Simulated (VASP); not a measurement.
# ZrS2 with LDA: from relaxation to properties, part 3 of 5

How well does LDA reproduce what experiment finds for ZrS2? The cell is relaxed first, and properties follow on it. The start is a computed cell from the Materials Project.

VASP 6.6.1; LDA; plane waves and PAW (Zr_sv, S).

So far, gap on the k-mesh (eV): step 2 (relaxing cell and atoms (LDA)) 0.513; step 3 (second relaxation) 0.514.

## Step 6: Density of states (LDA)

Here the states are counted by energy and projected on the atoms. The mesh is finer than in the run before.

File INCAR:

```
SYSTEM = ZrS2
PREC = Accurate
ENCUT = 400
EDIFF = 1E-06
NELM = 100
ISMEAR = -5
SIGMA = 0.05
LREAL = .FALSE.
ALGO = Normal
GGA = CA
NBANDS = 25
LORBIT = 11
LWAVE = .FALSE.
LCHARG = .FALSE.
KPAR = 2
NEDOS = 2001
```

File POSCAR:

```
ZrS2
1.0
    3.5966048044      0.0000000000      0.0000000000
   -1.7983024022      3.1147511279      0.0000000000
    0.0000000000      0.0000000000      5.6381055781
Zr S
1 2
Direct
    0.0000000000      0.0000000000      0.0000000000
    0.6666666700      0.3333333300      0.7424126878
    0.3333333300      0.6666666700      0.2575873122
```

File KPOINTS:

```
Automatic mesh
0
Gamma
11 11 6
0 0 0
```

PAW data sets: Zr_sv and S (LDA family, release 64).

Launch:

```sh
$ mpirun -np 2 vasp_std
```

The log of the run:

```text
[... set-up lines as in an earlier step ...]
 entering main loop
       N       E                     dE             d eps       ncg     rms          rms(c)
DAV:   1     0.128539540157E+03    0.12854E+03   -0.10099E+04  4216   0.732E+02
DAV:   2    -0.180423722782E+02   -0.14658E+03   -0.14181E+03  5226   0.210E+02
DAV:   3    -0.251865380799E+02   -0.71442E+01   -0.70749E+01  6610   0.406E+01
DAV:   4    -0.253312395917E+02   -0.14470E+00   -0.14452E+00  5653   0.514E+00
DAV:   5    -0.253332346916E+02   -0.19951E-02   -0.19949E-02  5866   0.578E-01    0.176E+01
DAV:   6    -0.235031741921E+02    0.18301E+01   -0.44638E+00  4625   0.101E+01    0.829E+00
DAV:   7    -0.234051145634E+02    0.98060E-01   -0.37221E-01  4989   0.308E+00    0.393E+00
DAV:   8    -0.233995396483E+02    0.55749E-02   -0.79418E-02  5414   0.130E+00    0.807E-01
DAV:   9    -0.233971573795E+02    0.23823E-02   -0.64771E-03  4935   0.492E-01    0.405E-01
DAV:  10    -0.233971307297E+02    0.26650E-04   -0.16942E-03  5260   0.209E-01    0.198E-01
DAV:  11    -0.233971026100E+02    0.28120E-04   -0.91498E-05  4875   0.556E-02    0.502E-02
DAV:  12    -0.233971034644E+02   -0.85434E-06   -0.13587E-05  5030   0.248E-02    0.103E-02
DAV:  13    -0.233971033055E+02    0.15889E-06   -0.10144E-06  3174   0.676E-03
   1 F= -.23397103E+02 E0= -.23397103E+02  d E =0.000000E+00
```

It took 48 s on 2 MPI ranks of Intel Xeon Platinum 8488C (Sapphire Rapids), shared host; peak memory 0.37 GiB.

From OUTCAR (step 6):

```text
   k-points           NKPTS =     84   k-points in BZ     NKDIM =     84   number of bands    NBANDS=     25

   NELECT =      24.0000    total number of electrons

 E-fermi :   5.5831

 k-point     1 :       0.0000    0.0000    0.0000
  band No.  band energies     occupation
    ...
      8       2.4552      2.00000
      9       2.4552      2.00000
     10       5.3109      2.00000
     11       5.3109      2.00000
     12       5.5650      2.00000
     13       6.8431      0.00000
     14       6.8431      0.00000
     15       7.5283      0.00000
     16      10.1850      0.00000
     17      10.1850      0.00000
    ...

  Total       -0.0369472     -0.0369472      0.0158140      0.0000000      0.0000000      0.0000000
  in kB       -0.9372221     -0.9372221      0.4011464      0.0000000      0.0000000      0.0000000
  external PRESSURE =      -0.4910993 kB  Pullay stress =       0.0000000 kB

 POSITION                                       TOTAL-FORCE (eV/Angst)
 -----------------------------------------------------------------------------------
      0.00000      0.00000      0.00000        -0.000000      0.000000      0.000000
      1.79830      1.03825      4.18580         0.000000      0.000000     -0.000285
     -0.00000      2.07650      1.45230        -0.000000      0.000000      0.000285
 -----------------------------------------------------------------------------------
    total drift:                                0.000000      0.000000     -0.000000

  FREE ENERGIE OF THE ION-ELECTRON SYSTEM (eV)
  ---------------------------------------------------
  free  energy   TOTEN  =       -23.3971033055 eV

  energy  without entropy=      -23.3971033055  energy(sigma->0) =      -23.39710331

[... 6 parts as in an earlier step ...]

[... 10 further parts left out ...]
```

This step gave:

```
irreducible k-points           : 84
free energy (TOTEN)            : -23.40 eV
Fermi energy                   : 5.583 eV
pressure                       : -0.04911 GPa
conduction bottom at k         : 0.4545, 0, 0.5
gap on the k-mesh              : 0.4762 eV
least direct gap on the k-mesh : 1.278 eV
```

The density of states has structure finer than the step of the table below, so its rows give means over 1 eV, whole bins alone (the curve runs from -12.0 to 7.95 eV). Peaks (eV: height): total -11.6: 8.14, -2.9: 8.71, -2.6: 5.11, 3.4: 6.66; S p -4.2: 1.44, -2.9: 3.27, -2.6: 1.97, -1.7: 1.59; Zr d -2.9: 1.82, 3.1: 2.55, 3.4: 4.85, 4.8: 2.08; S s -11.6: 5.37, -11.4: 1.35.

States under -12.0 eV and over 8.0 eV are left out. Table of density of states by energy, zero at the valence-band top; means over each step; values in states/eV/cell:

```tsv
energy (eV)	total	S p	Zr d	S s
-11	0.353	0.00131	0.00214	0.236
-10	0	0	0	0
-9	0	0	0	0
-8	0	0	0	0
-7	0	0	0	0
-6	0	0	0	0
-5	0.672	0.209	0.0650	0.00587
-4	2.72	0.923	0.297	0.0265
-3	3.68	1.37	0.654	0.0402
-2	2.83	1.22	0.294	0.0335
-1	1.95	0.973	0.121	0.0131
0	0.135	0.0762	0.00468	7.2e-4
1	1.52	0.177	0.763	0.0120
2	1.47	0.186	0.807	0.00533
3	2.97	0.280	1.98	0.00999
4	0.550	0.0641	0.259	0.0220
5	2.39	0.339	1.16	0.0593
6	1.30	0.129	0.537	0.0593
7	1.59	0.134	0.173	0.0808
```

The gap on this mesh is 0.48 eV. In the top eV of the valence band the largest shares in the PAW spheres are S p 53 %. The rest lies in smaller channels or between the spheres.

## Step 7: Zone-centre phonons (LDA)

Zone-centre modes test whether the atoms sit at a minimum within this cell. IBRION = 8 takes the force constants from linear response, which needs tightly converged orbitals.

File INCAR:

```
SYSTEM = ZrS2
PREC = Accurate
ENCUT = 400
EDIFF = 1E-08
NELM = 100
ISMEAR = 0
SIGMA = 0.05
LREAL = .FALSE.
ALGO = Normal
GGA = CA
NBANDS = 18
LORBIT = 11
LWAVE = .FALSE.
LCHARG = .FALSE.
KPAR = 2
IBRION = 8
LEPSILON = .TRUE.
ISIF = 2
```

POSCAR is that of step 6.

File KPOINTS:

```
Automatic mesh
0
Gamma
7 7 4
0 0 0
```

Launch:

```sh
$ mpirun -np 2 vasp_std
```

The log of the run:

```text
[... set-up lines as in an earlier step ...]
 entering main loop
       N       E                     dE             d eps       ncg     rms          rms(c)
[... 13 cycles as in an earlier step ...]
DAV:  14    -0.233914224235E+02    0.16133E-07   -0.26931E-07  1524   0.293E-03    0.249E-03
DAV:  15    -0.233914224119E+02    0.11614E-07   -0.22993E-08  1006   0.923E-04    0.816E-04
DAV:  16    -0.233914224123E+02   -0.41769E-09   -0.80265E-09   682   0.515E-04
   1 F= -.23391422E+02 E0= -.23391422E+02  d E =-.116738E-11
 Linear response reoptimize wavefunctions to high precision
DAV:   1    -0.233914224124E+02   -0.62300E-10   -0.10140E-09   756   0.215E-04
DAV:   2    -0.233914224124E+02    0.50022E-11   -0.15611E-10   622   0.774E-05
 Linear response G [H, r] |phi>, progress :
  Direction:   1
       N       E                     dE             d eps       ncg     rms
RMM:   1    -0.931325631119E+02   -0.93133E+02    0.69335E+02  2143   0.164E+02
RMM:   2    -0.898819901255E+02    0.32506E+01   -0.33224E+01  1934   0.315E+01
RMM:   3    -0.917429818554E+02   -0.18610E+01   -0.10779E+01  2398   0.112E+01
RMM:   4    -0.921182942772E+02   -0.37531E+00   -0.32189E+00  2485   0.537E+00
RMM:   5    -0.921933670394E+02   -0.75073E-01   -0.65013E-01  2511   0.230E+00
RMM:   6    -0.922090526246E+02   -0.15686E-01   -0.13141E-01  2542   0.980E-01
RMM:   7    -0.922120431085E+02   -0.29905E-02   -0.26256E-02  2554   0.384E-01
RMM:   8    -0.922124480082E+02   -0.40490E-03   -0.17930E-02  2582   0.170E-01
RMM:   9    -0.922125870386E+02   -0.13903E-03    0.78237E-03  2594   0.777E-02
RMM:  10    -0.922125969011E+02   -0.98625E-05   -0.18891E-02  2614   0.390E-02
RMM:  11    -0.922126000071E+02   -0.31060E-05    0.23049E-02  2590   0.209E-02
RMM:  12    -0.922126042711E+02   -0.42641E-05    0.27482E-03  2533   0.125E-02
RMM:  13    -0.922125996085E+02    0.46626E-05    0.27062E-03  2486   0.865E-03
RMM:  14    -0.922126009576E+02   -0.13491E-05    0.48137E-05  2428   0.679E-03
RMM:  15    -0.922125976674E+02    0.32903E-05    0.50550E-04  2378   0.588E-03
RMM:  16    -0.922125991573E+02   -0.14899E-05   -0.19360E-04  2293   0.540E-03
RMM:  17    -0.922125975888E+02    0.15685E-05   -0.14886E-04  2222   0.517E-03
RMM:  18    -0.922125994418E+02   -0.18530E-05   -0.21124E-04  2125   0.506E-03
RMM:  19    -0.922125987803E+02    0.66144E-06   -0.11021E-04  2055   0.500E-03
 Linear response G [H, r] |phi>, progress :
  Direction:   2
       N       E                     dE             d eps       ncg     rms
RMM:   1    -0.904367495119E+02   -0.90437E+02    0.73249E+02  2184   0.165E+02
RMM:   2    -0.929447462289E+02   -0.25080E+01   -0.37621E+01  1972   0.320E+01
RMM:   3    -0.947597995922E+02   -0.18151E+01   -0.11509E+01  2416   0.114E+01
RMM:   4    -0.951151449353E+02   -0.35535E+00   -0.29770E+00  2532   0.527E+00
RMM:   5    -0.951878207978E+02   -0.72676E-01   -0.60641E-01  2534   0.225E+00
RMM:   6    -0.952015980103E+02   -0.13777E-01   -0.13701E-01  2586   0.973E-01
RMM:   7    -0.952040055659E+02   -0.24076E-02   -0.25158E-02  2587   0.382E-01
RMM:   8    -0.952045255754E+02   -0.52001E-03   -0.19475E-03  2627   0.167E-01
RMM:   9    -0.952046364973E+02   -0.11092E-03   -0.17054E-02  2664   0.735E-02
RMM:  10    -0.952046413058E+02   -0.48085E-05   -0.13248E-02  2676   0.362E-02
RMM:  11    -0.952046466570E+02   -0.53512E-05   -0.26765E-03  2675   0.190E-02
RMM:  12    -0.952046465188E+02    0.13820E-06   -0.25319E-04  2619   0.111E-02
RMM:  13    -0.952046469437E+02   -0.42493E-06   -0.29999E-04  2603   0.778E-03
RMM:  14    -0.952046470656E+02   -0.12183E-06    0.27262E-07  2536   0.616E-03
RMM:  15    -0.952046480557E+02   -0.99017E-06   -0.19340E-04  2487   0.541E-03
RMM:  16    -0.952046472299E+02    0.82584E-06    0.25650E-05  2397   0.504E-03
RMM:  17    -0.952046471693E+02    0.60545E-07   -0.17081E-04  2325   0.487E-03
RMM:  18    -0.952046464639E+02    0.70547E-06   -0.20833E-05  2204   0.478E-03
RMM:  19    -0.952046471946E+02   -0.73075E-06   -0.23375E-04  2091   0.474E-03
 Linear response G [H, r] |phi>, progress :
  Direction:   3
       N       E                     dE             d eps       ncg     rms
RMM:   1    -0.906401923373E+02   -0.90640E+02    0.74142E+02  2043   0.162E+02
RMM:   2    -0.904325669174E+02    0.20763E+00   -0.48505E+01  1864   0.311E+01
RMM:   3    -0.923240860639E+02   -0.18915E+01   -0.12994E+01  2259   0.108E+01
RMM:   4    -0.926150165130E+02   -0.29093E+00   -0.34414E+00  2353   0.507E+00
RMM:   5    -0.926773123297E+02   -0.62296E-01   -0.62782E-01  2375   0.207E+00
RMM:   6    -0.926875931788E+02   -0.10281E-01   -0.96443E-02  2444   0.825E-01
RMM:   7    -0.926895904543E+02   -0.19973E-02   -0.81637E-03  2421   0.308E-01
RMM:   8    -0.926898830991E+02   -0.29264E-03    0.44044E-04  2488   0.135E-01
RMM:   9    -0.926899470900E+02   -0.63991E-04   -0.90569E-03  2489   0.635E-02
RMM:  10    -0.926899592266E+02   -0.12137E-04    0.22998E-03  2487   0.323E-02
RMM:  11    -0.926899624303E+02   -0.32036E-05    0.26510E-04  2428   0.181E-02
RMM:  12    -0.926899632922E+02   -0.86190E-06    0.64036E-04  2354   0.113E-02
RMM:  13    -0.926899635912E+02   -0.29905E-06    0.24048E-04  2312   0.802E-03
RMM:  14    -0.926899636681E+02   -0.76917E-07    0.46818E-04  2244   0.642E-03
RMM:  15    -0.926899636992E+02   -0.31058E-07    0.23651E-04  2180   0.558E-03
RMM:  16    -0.926899637808E+02   -0.81634E-07    0.28312E-04  2137   0.514E-03
RMM:  17    -0.926899639510E+02   -0.17017E-06    0.27023E-04  2086   0.492E-03
RMM:  18    -0.926899638581E+02    0.92881E-07    0.26859E-04  2007   0.481E-03
RMM:  19    -0.926899638313E+02    0.26815E-07    0.31898E-04  1970   0.475E-03
 Linear response to external field (no local field effect), progress :
  Direction:   1
       N       E                     dE             d eps       ncg     rms          rms(c)
RMM:   1    -0.217247259941E+01   -0.21725E+01   -0.13965E+01  2340   0.577E+00
RMM:   2    -0.244576686709E+01   -0.27329E+00   -0.16830E-01  2017   0.137E+00
RMM:   3    -0.245842178508E+01   -0.12655E-01   -0.71040E-02  2330   0.524E-01
RMM:   4    -0.245954722911E+01   -0.11254E-02   -0.10628E-02  2433   0.198E-01
RMM:   5    -0.245980642847E+01   -0.25920E-03   -0.27026E-03  2458   0.818E-02
RMM:   6    -0.245984760922E+01   -0.41181E-04   -0.42877E-04  2433   0.356E-02
RMM:   7    -0.245985953389E+01   -0.11925E-04   -0.13975E-03  2430   0.165E-02
RMM:   8    -0.245986161393E+01   -0.20800E-05   -0.71236E-04  2425   0.799E-03
RMM:   9    -0.245986211426E+01   -0.50033E-06   -0.48545E-04  2422   0.409E-03
RMM:  10    -0.245986238951E+01   -0.27525E-06   -0.21907E-04  2360   0.220E-03
[...]
RMM:  10    -0.657886527788E+00    0.19358E-06   -0.79620E-06  5602   0.541E-03    0.198E-04
RMM:  11    -0.657886764003E+00   -0.23621E-06   -0.59964E-06  5757   0.404E-03    0.264E-04
RMM:  12    -0.657886173841E+00    0.59016E-06   -0.45821E-06  5543   0.318E-03    0.300E-04
RMM:  13    -0.657885904659E+00    0.26918E-06   -0.32175E-06  5620   0.262E-03    0.385E-04
RMM:  14    -0.657885335029E+00    0.56963E-06   -0.30505E-06  5369   0.223E-03    0.471E-04
RMM:  15    -0.657885086333E+00    0.24870E-06   -0.21135E-06  5689   0.189E-03    0.522E-04
RMM:  16    -0.657885182777E+00   -0.96444E-07   -0.20808E-06  5683   0.162E-03    0.539E-04
RMM:  17    -0.657885369389E+00   -0.18661E-06   -0.12590E-06  5028   0.144E-03    0.531E-04
 first order change of Fermi-energy   0.89829E-01
 force on displaced ion       1 direction 1 :  -3.634   0.000   0.000
 Born effective charge ion    1 direction 1 :   7.577   0.000   0.000
 Linear response progress:
  Degree of freedom:   2/  4
       N       E                     dE             d eps       ncg     rms          rms(c)
RMM:   1    -0.788789811700E+00   -0.78879E+00    0.31169E+00  1148   0.148E+01
RMM:   2    -0.738289647136E+00    0.50500E-01   -0.17489E-01  1618   0.254E+00    0.234E-01
RMM:   3    -0.741039574687E+00   -0.27499E-02   -0.43555E-02  1985   0.782E-01    0.117E-01
RMM:   4    -0.744238638742E+00   -0.31991E-02   -0.12140E-02  2306   0.280E-01    0.938E-02
RMM:   5    -0.744485178475E+00   -0.24654E-03   -0.19078E-04  2341   0.629E-02    0.500E-02
RMM:   6    -0.744532313787E+00   -0.47135E-04   -0.53620E-05  2236   0.340E-02    0.604E-03
RMM:   7    -0.744520427537E+00    0.11886E-04   -0.16907E-05  2462   0.142E-02    0.311E-03
RMM:   8    -0.744505646544E+00    0.14781E-04   -0.75747E-06  2587   0.874E-03    0.121E-03
RMM:   9    -0.744513106970E+00   -0.74604E-05   -0.59224E-06  2417   0.452E-03    0.252E-04
RMM:  10    -0.744510953217E+00    0.21538E-05   -0.25901E-06  2596   0.273E-03    0.181E-04
RMM:  11    -0.744510017362E+00    0.93586E-06   -0.10301E-05  2571   0.192E-03    0.760E-05
RMM:  12    -0.744509333135E+00    0.68423E-06   -0.34616E-06  2596   0.142E-03    0.583E-05
RMM:  13    -0.744508689388E+00    0.64375E-06   -0.64095E-06  2582   0.112E-03    0.309E-05
RMM:  14    -0.744508002835E+00    0.68655E-06   -0.29579E-06  2550   0.910E-04    0.225E-05
RMM:  15    -0.744508298872E+00   -0.29604E-06   -0.34217E-06  2546   0.756E-04    0.363E-05
RMM:  16    -0.744508045153E+00    0.25372E-06   -0.23774E-06  2587   0.641E-04    0.338E-05
RMM:  17    -0.744508151618E+00   -0.10646E-06   -0.18834E-06  2630   0.552E-04    0.550E-05
RMM:  18    -0.744508047110E+00    0.10451E-06   -0.89783E-07  2541   0.483E-04    0.604E-05
RMM:  19    -0.744508043382E+00    0.37282E-08   -0.12379E-06  2613   0.427E-04    0.691E-05
RMM:  20    -0.744507997980E+00    0.45401E-07   -0.95865E-07  2527   0.381E-04    0.760E-05
RMM:  21    -0.744508104159E+00   -0.10618E-06   -0.91798E-07  2423   0.344E-04    0.906E-05
RMM:  22    -0.744507928816E+00    0.17534E-06   -0.43061E-07  2348   0.314E-04    0.861E-05
RMM:  23    -0.744507732745E+00    0.19607E-06   -0.59572E-07  2368   0.292E-04    0.738E-05
RMM:  24    -0.744507553154E+00    0.17959E-06   -0.55460E-07  2397   0.270E-04    0.604E-05
RMM:  25    -0.744507405033E+00    0.14812E-06   -0.49894E-07  2438   0.251E-04    0.498E-05
RMM:  26    -0.744507009782E+00    0.39525E-06   -0.19437E-07  2593   0.243E-04    0.224E-05
RMM:  27    -0.744506866079E+00    0.14370E-06   -0.29370E-07  2479   0.222E-04    0.109E-05
RMM:  28    -0.744506804843E+00    0.61236E-07   -0.94930E-08  2608   0.206E-04    0.811E-06
RMM:  29    -0.744506790397E+00    0.14446E-07   -0.25885E-07  2377   0.194E-04    0.102E-05
RMM:  30    -0.744506862740E+00   -0.72343E-07   -0.85785E-08  2359   0.187E-04    0.183E-05
RMM:  31    -0.744506744671E+00    0.11807E-06   -0.17590E-07  2340   0.181E-04    0.111E-05
RMM:  32    -0.744506739902E+00    0.47693E-08   -0.11426E-08  2469   0.174E-04    0.798E-06
 first order change of Fermi-energy  -0.39501E+00
 force on displaced ion       1 direction 3 :   0.000  -0.000 -14.778
 Born effective charge ion    1 direction 3 :   0.000   0.000   2.298
 Linear response progress:
  Degree of freedom:   3/  4
       N       E                     dE             d eps       ncg     rms          rms(c)
RMM:   1    -0.115373909911E+00   -0.11537E+00   -0.12693E-01  9182   0.177E+00
RMM:   2    -0.102424636080E+00    0.12949E-01   -0.10471E-02  7047   0.521E-01    0.137E-01
RMM:   3    -0.102911271366E+00   -0.48664E-03   -0.11894E-03  7415   0.175E-01    0.672E-02
RMM:   4    -0.103453578176E+00   -0.54231E-03   -0.45700E-04  7467   0.933E-02    0.185E-02
RMM:   5    -0.103463611258E+00   -0.10033E-04   -0.12533E-04  8611   0.363E-02    0.130E-02
RMM:   6    -0.103467138286E+00   -0.35270E-05   -0.84914E-05  8828   0.151E-02    0.413E-03
RMM:   7    -0.103477443393E+00   -0.10305E-04   -0.18892E-05  8813   0.665E-03    0.232E-03
RMM:   8    -0.103485805494E+00   -0.83621E-05   -0.10508E-05  8896   0.345E-03    0.547E-04
RMM:   9    -0.103482099133E+00    0.37064E-05   -0.90185E-07  9087   0.163E-03    0.366E-04
RMM:  10    -0.103483374972E+00   -0.12758E-05   -0.86522E-06  9109   0.882E-04    0.120E-04
RMM:  11    -0.103483731366E+00   -0.35639E-06   -0.40848E-07  9473   0.484E-04    0.722E-05
RMM:  12    -0.103483866978E+00   -0.13561E-06   -0.16443E-06  8938   0.296E-04    0.114E-05
RMM:  13    -0.103483903150E+00   -0.36172E-07   -0.43718E-07  9452   0.202E-04    0.110E-05
RMM:  14    -0.103483952444E+00   -0.49294E-07   -0.52720E-07  9237   0.157E-04    0.496E-06
RMM:  15    -0.103483968240E+00   -0.15796E-07   -0.15290E-07  9482   0.134E-04    0.356E-06
RMM:  16    -0.103483950474E+00    0.17766E-07   -0.15170E-07  9197   0.122E-04    0.228E-06
RMM:  17    -0.103483974179E+00   -0.23705E-07   -0.42736E-08  9119   0.116E-04    0.517E-07
RMM:  18    -0.103483951447E+00    0.22732E-07    0.99252E-09  8533   0.113E-04    0.644E-07
RMM:  19    -0.103483951938E+00   -0.49135E-09    0.35552E-08  8053   0.111E-04    0.780E-07
 first order change of Fermi-energy  -0.84031E-01
 force on displaced ion       2 direction 1 :  -4.719  -0.002  -0.002
 Born effective charge ion    2 direction 1 :  -3.938   0.000   0.000
 Linear response progress:
  Degree of freedom:   4/  4
       N       E                     dE             d eps       ncg     rms          rms(c)
RMM:   1    -0.136139732140E+00   -0.13614E+00   -0.12055E-01  2525   0.176E+00
RMM:   2    -0.121848398883E+00    0.14291E-01   -0.10422E-02  1907   0.512E-01    0.242E-01
RMM:   3    -0.122152255109E+00   -0.30386E-03   -0.12313E-03  1974   0.176E-01    0.141E-01
RMM:   4    -0.122404732192E+00   -0.25248E-03   -0.27367E-04  2129   0.705E-02    0.618E-02
RMM:   5    -0.122558937917E+00   -0.15421E-03   -0.67284E-05  2212   0.357E-02    0.135E-02
RMM:   6    -0.122532278704E+00    0.26659E-04   -0.17389E-05  2308   0.156E-02    0.636E-03
RMM:   7    -0.122522499812E+00    0.97789E-05   -0.52314E-06  2337   0.773E-03    0.250E-03
RMM:   8    -0.122526286077E+00   -0.37863E-05   -0.13497E-05  2405   0.343E-03    0.911E-04
RMM:   9    -0.122527265279E+00   -0.97920E-06    0.37179E-06  2417   0.161E-03    0.401E-04
RMM:  10    -0.122528528318E+00   -0.12630E-05    0.49820E-06  2376   0.952E-04    0.252E-04
RMM:  11    -0.122527961109E+00    0.56721E-06    0.26356E-06  2440   0.525E-04    0.845E-05
RMM:  12    -0.122528076464E+00   -0.11535E-06    0.32427E-07  2459   0.303E-04    0.536E-05
RMM:  13    -0.122528097032E+00   -0.20568E-07    0.50721E-07  2548   0.196E-04    0.257E-05
RMM:  14    -0.122528072538E+00    0.24494E-07   -0.11967E-07  2422   0.143E-04    0.125E-05
RMM:  15    -0.122528115753E+00   -0.43215E-07    0.53944E-08  2421   0.127E-04    0.251E-06
RMM:  16    -0.122528120202E+00   -0.44490E-08    0.10682E-08  2463   0.112E-04    0.131E-06
 first order change of Fermi-energy  -0.83542E+01
 force on displaced ion       2 direction 3 :   0.000   0.000  -9.790
 Born effective charge ion    2 direction 3 :   0.000   0.000  -1.155
 Born effective charges drift removed
 Linear response finished
```

The job ended after 6.6 min (2 MPI ranks; peak memory 0.54 GiB).

(Continued in part 4 of 5.)

[Lines on the potential files, build, host, timing and source positions are cut from VASP's logs without a mark.]

[Logs are printed without paths, hosts, clocks, repeated set-up lines and the standing remarks that a program may print on its own settings, such as how far it seeks lower states.]

[Hosts, paths, dates, database ids (printed as entryN), source tags and the programs' standing remarks are cut or masked in the printed files.]

[A measured line is paired with the nearest computed mode of its activity, which favours agreement.]

[In band tables of VASP the shares of atoms and orbitals are scaled to a sum of 1 inside the atoms' spheres.]
